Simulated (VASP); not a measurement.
# Sn2TeS with PBEsol + D3(BJ): from relaxation to properties

Aim: relax Sn2TeS, then compute properties on the relaxed cell. The steps: rough relaxation of the start cell, relaxing cell and atoms (PBEsol + D3(BJ)), density, ELF and potential (PBEsol + D3(BJ)), band structure (PBEsol + D3(BJ)), total and projected DOS (PBEsol + D3(BJ)), band structure (PBEsol + D3(BJ) + SOC), core-level energies (PBEsol + D3(BJ)), bands along the symmetry lines (r2SCAN) and density of states (PBEsol + D3(BJ)), changed input. The cell is invented: it takes the structure of COD entry 1537798, SnS (space group 225 there), with some of its atoms replaced by other elements, volume scaled by an estimate. It may not be a known or stable phase.

Program: VASP 6.6.1. Level of theory: PBEsol with D3(BJ); plane waves and PAW (Te, Sn_d, S), in the first sound run; inputs show where later runs differ. Results are calculated unless marked as measured.

### Step 1. Set-up

Before any relaxation, the start is as follows. It takes space group P4/mmm (No. 123, tetragonal). Conventional cell: a = 4.236 Å, b = 4.236 Å, c = 5.991 Å, α = 90.00°, β = 90.00°, γ = 90.00°. Te has 6 Sn at 3.00 Å nearest. Nearest to Sn lie 4 S at 3.00 Å and 2 Te at 3.00 Å. Nearest to Sn lie 4 Te at 3.00 Å and 2 S at 3.00 Å. S has 6 Sn at 3.00 Å nearest. It derives from SnS. it takes the structure of COD entry 1537798, SnS (space group 225 there), with some of its atoms replaced by other elements, volume scaled by an estimate. Farther neighbours and most contacts between anions are not listed.

Coordinates:

```xyz
4
Lattice="4.2359 0.0000 0.0000 0.0000 4.2359 0.0000 0.0000 0.0000 5.9905" Properties=species:S:1:pos:R:3 pbc="T T T"
Te    2.1180    2.1180    2.9953
Sn    2.1180    2.1180    0.0000
Sn    0.0000    0.0000    2.9953
S     0.0000    0.0000    0.0000
```

### Step 2. Rough relaxation of the start cell

The start is only an estimate, so a cheap relaxation brings it near a minimum before any careful run. PBEsol restores the gradient expansion of exchange and is tuned for the cells of solids. A dispersion term adds the long-range attraction that semilocal functionals lack. D3 with Becke-Johnson damping keeps a finite attraction at short range.

INCAR

```
SYSTEM = Sn2TeS
PREC = Normal
ENCUT = 400
EDIFF = 1E-05
NELM = 60
ISMEAR = 0
SIGMA = 0.05
LREAL = .FALSE.
ALGO = Fast
GGA = PS
IVDW = 12
NBANDS = 26
LORBIT = 11
LWAVE = .FALSE.
LCHARG = .FALSE.
KPAR = 2
IBRION = 2
NSW = 40
ISIF = 3
EDIFFG = -0.04
```

POSCAR

```
Sn2TeS
1.0
    4.2359270000      0.0000000000      0.0000000000
    0.0000000000      4.2359270000      0.0000000000
    0.0000000000      0.0000000000      5.9905060000
Te Sn S
1 2 1
Direct
    0.5000000000      0.5000000000      0.5000000000
    0.5000000000      0.5000000000      0.0000000000
    0.0000000000      0.0000000000      0.5000000000
    0.0000000000      0.0000000000      0.0000000000
```

KPOINTS

```
Automatic mesh
0
Gamma
4 4 3
0 0 0
```

PAW data sets: Te, Sn_d and S (PBE family, release 64).

Command:

```sh
> mpirun -np 2 vasp_std
```

Output:

```text
[banner, memory and clock lines left out]
running    2 mpi-ranks, on    1 nodes
 distrk:  each k-point on    1 cores,    2 groups
 distr:  one band on    1 cores,    1 groups

 POSCAR found type information on POSCAR TeSnS
 POSCAR found :  3 types and       4 ions
|                                                                             |
|               ----> ADVICE to this user running VASP <----                  |
|                                                                             |
|     You enforced a specific xc type in the INCAR file but a different       |
|     [... a line on the potential file left out ...]
|     I HOPE YOU KNOW WHAT YOU ARE DOING!                                     |
|                                                                             |

 LDA part: xc-table for (Slater+PW92), standard interpolation
 POSCAR, INCAR and KPOINTS ok, starting setup
 FFT: planning ... GRIDC
 FFT: planning ... GRID_SOFT
 FFT: planning ... GRID
 WAVECAR not read
 entering main loop
       N       E                     dE             d eps       ncg     rms          rms(c)
DAV:   1     0.309684809934E+03    0.30968E+03   -0.16894E+04   626   0.167E+03
DAV:   2     0.214430041022E+02   -0.28824E+03   -0.28296E+03   656   0.412E+02
DAV:   3    -0.162611043653E+02   -0.37704E+02   -0.36696E+02   776   0.143E+02
DAV:   4    -0.178696607875E+02   -0.16086E+01   -0.16014E+01   712   0.310E+01
DAV:   5    -0.179189669392E+02   -0.49306E-01   -0.49283E-01   898   0.562E+00    0.910E+00
RMM:   6    -0.175450932322E+02    0.37387E+00   -0.61680E-01   662   0.393E+00    0.541E+00
RMM:   7    -0.175408928599E+02    0.42004E-02   -0.12053E-01   681   0.152E+00    0.209E+00
RMM:   8    -0.175385419831E+02    0.23509E-02   -0.17003E-02   712   0.106E+00    0.172E-01
RMM:   9    -0.175386207803E+02   -0.78797E-04   -0.63177E-03   827   0.448E-01    0.170E-01
RMM:  10    -0.175386501975E+02   -0.29417E-04   -0.90421E-04   806   0.206E-01    0.138E-01
RMM:  11    -0.175386575289E+02   -0.73314E-05   -0.21257E-04   686   0.895E-02    0.415E-02
RMM:  12    -0.175386564694E+02    0.10595E-05   -0.42390E-05   549   0.473E-02
   1 F= -.18974964E+02 E0= -.18974845E+02  d E =-.189750E+02
 curvature:   0.00 expect dE= 0.000E+00 dE for cont linesearch  0.000E+00
 trial: gam= 0.00000 g(F)=  0.000E+00 g(S)=  0.246E-01 ort = 0.000E+00 (trialstep = 0.100E+01)
 search vector abs. value=  0.246E-01
 bond charge predicted
       N       E                     dE             d eps       ncg     rms          rms(c)
DAV:   1    -0.177095941747E+02   -0.17094E+00   -0.47874E+00   806   0.235E+01    0.263E+00
RMM:   2    -0.175605535047E+02    0.14904E+00   -0.26785E-01   662   0.546E+00    0.116E+00
RMM:   3    -0.175170565721E+02    0.43497E-01   -0.11546E-01   657   0.333E+00    0.260E-01
RMM:   4    -0.175163462854E+02    0.71029E-03   -0.20532E-02   751   0.994E-01    0.176E-01
RMM:   5    -0.175164812514E+02   -0.13497E-03   -0.39794E-03   790   0.543E-01    0.983E-02
RMM:   6    -0.175165425758E+02   -0.61324E-04   -0.97121E-04   787   0.254E-01    0.469E-02
RMM:   7    -0.175165571159E+02   -0.14540E-04   -0.28388E-04   708   0.164E-01    0.871E-03
RMM:   8    -0.175165651135E+02   -0.79976E-05   -0.11815E-04   627   0.791E-02    0.788E-03
RMM:   9    -0.175165660966E+02   -0.98312E-06   -0.13862E-05   394   0.311E-02
   2 F= -.18983657E+02 E0= -.18983648E+02  d E =-.869332E-02
 trial-energy change:   -0.008693  1 .order   -0.008077   -0.024575    0.008421
 step:   0.7649(harm=  0.7448)  dis= 0.00000  next Energy=   -18.984639 (dE=-0.968E-02)
 bond charge predicted
       N       E                     dE             d eps       ncg     rms          rms(c)
DAV:   1    -0.175358177546E+02   -0.19253E-01   -0.27430E-01   762   0.586E+00    0.610E-01
RMM:   2    -0.175274692383E+02    0.83485E-02   -0.15097E-02   665   0.134E+00    0.277E-01
RMM:   3    -0.175249668873E+02    0.25024E-02   -0.68674E-03   658   0.844E-01    0.575E-02
RMM:   4    -0.175249238518E+02    0.43035E-04   -0.11361E-03   756   0.239E-01    0.379E-02
RMM:   5    -0.175249252621E+02   -0.14102E-05   -0.22203E-04   765   0.123E-01    0.216E-02
RMM:   6    -0.175249278903E+02   -0.26283E-05   -0.52362E-05   554   0.566E-02
   3 F= -.18984674E+02 E0= -.18984655E+02  d E =-.971014E-02
 curvature:  -0.37 expect dE=-0.287E-04 dE for cont linesearch -0.127E-04
 trial: gam=-0.03417 g(F)=  0.608E-64 g(S)=  0.775E-04 ort = 0.917E-03 (trialstep = 0.953E+00)
 search vector abs. value=  0.435E-04
 reached required accuracy - stopping structural energy minimisation
```

The job ended after 15 s (2 MPI ranks of AMD EPYC 7R43, shared host; peak memory 0.26 GiB).

The logs omit lines about the potential files and the build; timing stands in the text.

Parts of OUTCAR (step 2):

```text
ion  position               nearest neighbor table
   1  0.500  0.500  0.500-   3 3.00   3 3.00   3 3.00   3 3.00   2 3.00   2 3.00
   2  0.500  0.500  0.000-   4 3.00   4 3.00   4 3.00   4 3.00   1 3.00   1 3.00
   3  0.000  0.000  0.500-   1 3.00   1 3.00   1 3.00   1 3.00   4 3.00   4 3.00
   4  0.000  0.000  0.000-   2 3.00   2 3.00   2 3.00   2 3.00   3 3.00   3 3.00

  LATTYP: Found a simple tetragonal cell.
 ALAT       =     4.2359270000
 C/A-ratio  =     1.4142137010

 Subroutine GETGRP returns: Found 16 space group operations
 (whereof 16 operations were pure point group operations)

The static configuration has the point symmetry D_4h.

 Found     12 irreducible k-points:

   k-points           NKPTS =     12   k-points in BZ     NKDIM =     12   number of bands    NBANDS=     26

   dimension x,y,z NGX =    24 NGY =   24 NGZ =   30
   dimension x,y,z NGXF=    48 NGYF=   48 NGZF=   60

   ENCUT  =  400.0 eV  29.40 Ry    5.42 a.u.   6.91  6.91  9.77*2*pi/ulx,y,z

   NELECT =      40.0000    total number of electrons

 k-points in reciprocal lattice and weights: Automatic mesh
   0.00000000  0.00000000  0.00000000       0.021
   0.25000000  0.00000000  0.00000000       0.083
   0.50000000  0.00000000  0.00000000       0.042
   0.25000000  0.25000000  0.00000000       0.083
   0.50000000  0.25000000  0.00000000       0.083
   0.50000000  0.50000000  0.00000000       0.021
   0.00000000  0.00000000  0.33333333       0.042
   0.25000000  0.00000000  0.33333333       0.167
   0.50000000  0.00000000  0.33333333       0.083
   0.25000000  0.25000000  0.33333333       0.167
   0.50000000  0.25000000  0.33333333       0.167
   0.50000000  0.50000000  0.33333333       0.042

 Edisp (eV)   -1.46709

 average (electrostatic) potential at core
       1 -87.4956       2 -99.6971       3 -99.9893       4 -84.5357

 E-fermi :   7.2480

 k-point     1 :       0.0000    0.0000    0.0000
  band No.  band energies     occupation
    ...
     16       3.1630      2.00000
     17       3.1630      2.00000
     18       4.7353      2.00000
     19       4.8479      2.00000
     20       4.8479      2.00000
     21       9.4442      0.00000
     22      11.1799      0.00000
     23      11.1799      0.00000
     24      11.2158      0.00000
     25      12.4762      0.00000
    ...

 k-point     2 :       0.2500    0.0000    0.0000
  band No.  band energies     occupation
    ...
     16       3.6870      2.00000
     17       4.1408      2.00000
     18       4.4578      2.00000
     19       5.1519      2.00000
     20       6.3543      2.00000
     21       9.0464      0.00000
     22       9.2497      0.00000
     23      10.4453      0.00000
     24      10.6438      0.00000
     25      10.7707      0.00000
    ...

 k-point     3 :       0.5000    0.0000    0.0000
  band No.  band energies     occupation
    ...
     16       2.9475      2.00000
     17       4.7831      2.00000
     18       5.0604      2.00000
     19       6.0940      2.00000
     20       6.5595      2.00000
     21       8.1478      0.00000
     22       8.4237      0.00000
     23       8.7108      0.00000
     24       9.1367      0.00000
     25      10.4763      0.00000
    ...

 Edisp (eV)   -1.45975

  Total       0.03628     0.03628    -0.06157     0.00000     0.00000     0.00000
  in kB       0.54950     0.54950    -0.93240     0.00000     0.00000     0.00000
  external pressure =        0.06 kB  Pullay stress =        0.00 kB

  energy-cutoff  :      400.00
  volume of cell :      105.80
      direct lattice vectors                 reciprocal lattice vectors
     4.230074937  0.000000000  0.000000000     0.236402431 -0.000000000 -0.000000000
     0.000000000  4.230074937 -0.000000000     0.000000000  0.236402431  0.000000000
     0.000000000 -0.000000000  5.912489385     0.000000000  0.000000000  0.169133496

 POSITION                                       TOTAL-FORCE (eV/Angst)
 -----------------------------------------------------------------------------------
      2.11504      2.11504      2.95624         0.000000     -0.000000      0.000000
      2.11504      2.11504     -0.00000        -0.000000      0.000000      0.000000
      0.00000     -0.00000      2.95624         0.000000     -0.000000      0.000000
      0.00000      0.00000      0.00000         0.000000     -0.000000      0.000000
 -----------------------------------------------------------------------------------
    total drift:                                0.000000     -0.000000     -0.000000

  FREE ENERGIE OF THE ION-ELECTRON SYSTEM (eV)
  ---------------------------------------------------
  free  energy   TOTEN  =       -18.9846737617 eV

  energy  without entropy=      -18.9846357260  energy(sigma->0) =      -18.98465474

 reached required accuracy - stopping structural energy minimisation

 total charge
# of ion       s       p       d       tot
------------------------------------------
    1        1.397   1.992   0.054   3.443
    2        1.371   0.730   9.993  12.094
    3        1.345   0.796  10.006  12.147
    4        1.363   2.243   0.000   3.606
--------------------------------------------------
tot          5.476   5.761  20.054  31.291

[... 3 further parts left out ...]
```

CONTCAR:

```
Sn2TeS
   1.00000000000000
     4.2300749365642272    0.0000000000000000    0.0000000000000000
     0.0000000000000000    4.2300749365642272   -0.0000000000000000
     0.0000000000000000   -0.0000000000000000    5.9124893853168849
  Te              Sn              S
     1     2     1
Direct
     0.5000000000000000    0.5000000000000000    0.5000000000000000
     0.5000000000000000    0.5000000000000000    0.0000000000000000
     0.0000000000000000    0.0000000000000000    0.5000000000000000
     0.0000000000000000    0.0000000000000000    0.0000000000000000
```

The gap is read on the k-mesh alone, so it is an upper bound where the band edges lie off the mesh. This relaxation is a rough one on cheap settings, only to bring the start near its minimum. The PAW data sets were made with PBE, which is usual practice but a small mismatch for other functionals. The run keeps the 16 symmetry operations of its start, so it cannot find a distortion of lower symmetry.

The steps of the relaxation:

```
step  energy less that of the first step (eV)  largest force (eV/Å)  pressure (GPa)  volume (Å³)
   1                                   0.0000                0.0000           -0.85       107.49
   2                                  -0.0087                0.0000            0.39       105.28
   3                                  -0.0097                0.0000            0.01       105.80
```

```
conventional cell, symmetrised  before  after  change
                         a (Å)   4.236  4.230  -0.1 %
                         b (Å)   4.236  4.230  -0.1 %
                         c (Å)   5.991  5.912  -1.3 %
              volume (Å³/atom)   26.87  26.45  -1.6 %
```

The relaxed structure:

```
Te Sn S
1.0
     4.23007    0.00000    0.00000
     0.00000    4.23007    0.00000
     0.00000    0.00000    5.91249
Te Sn S
1 2 1
Direct
  0.50000 0.50000 0.50000
  0.50000 0.50000 0.00000
  0.00000 0.00000 0.50000
  0.00000 0.00000 0.00000
```

A gap read on the k-mesh alone can miss the band edges.

This step gave:

```yaml
electrons: 40
bands: 26
irreducible_k_points: 12
symmetry_operations: 16
free_energy_toten: -18.98 eV
fermi_energy: 7.248 eV
pressure: 0.005553 GPa
metallic: no
valence_top_at_k: 0.5, 0, 0.3333
conduction_bottom_at_k: 0.5, 0, 0.3333
least_direct_gap_at_k: 0.5, 0, 0.3333
scf_cycles_over_all_ionic_steps: 27
gap_on_the_k_mesh: 0.2195 eV
least_direct_gap_on_the_k_mesh: 0.2195 eV
```

It ends with forces that vanish by symmetry and a pressure of 0.01 GPa.

(Continued in part 2 of 5.)

[Lines on the potential files, build, host, timing and source positions are cut from VASP's logs without a mark.]

[Logs are printed without paths, hosts, clocks, repeated set-up lines and the standing remarks that a program may print on its own settings, such as how far it seeks lower states.]

[Hosts, paths, dates, database ids (printed as entryN), source tags and the programs' standing remarks are cut or masked in the printed files.]

[A measured line is paired with the nearest computed mode of its activity, which favours agreement.]

[In band tables of VASP the shares of atoms and orbitals are scaled to a sum of 1 inside the atoms' spheres.]
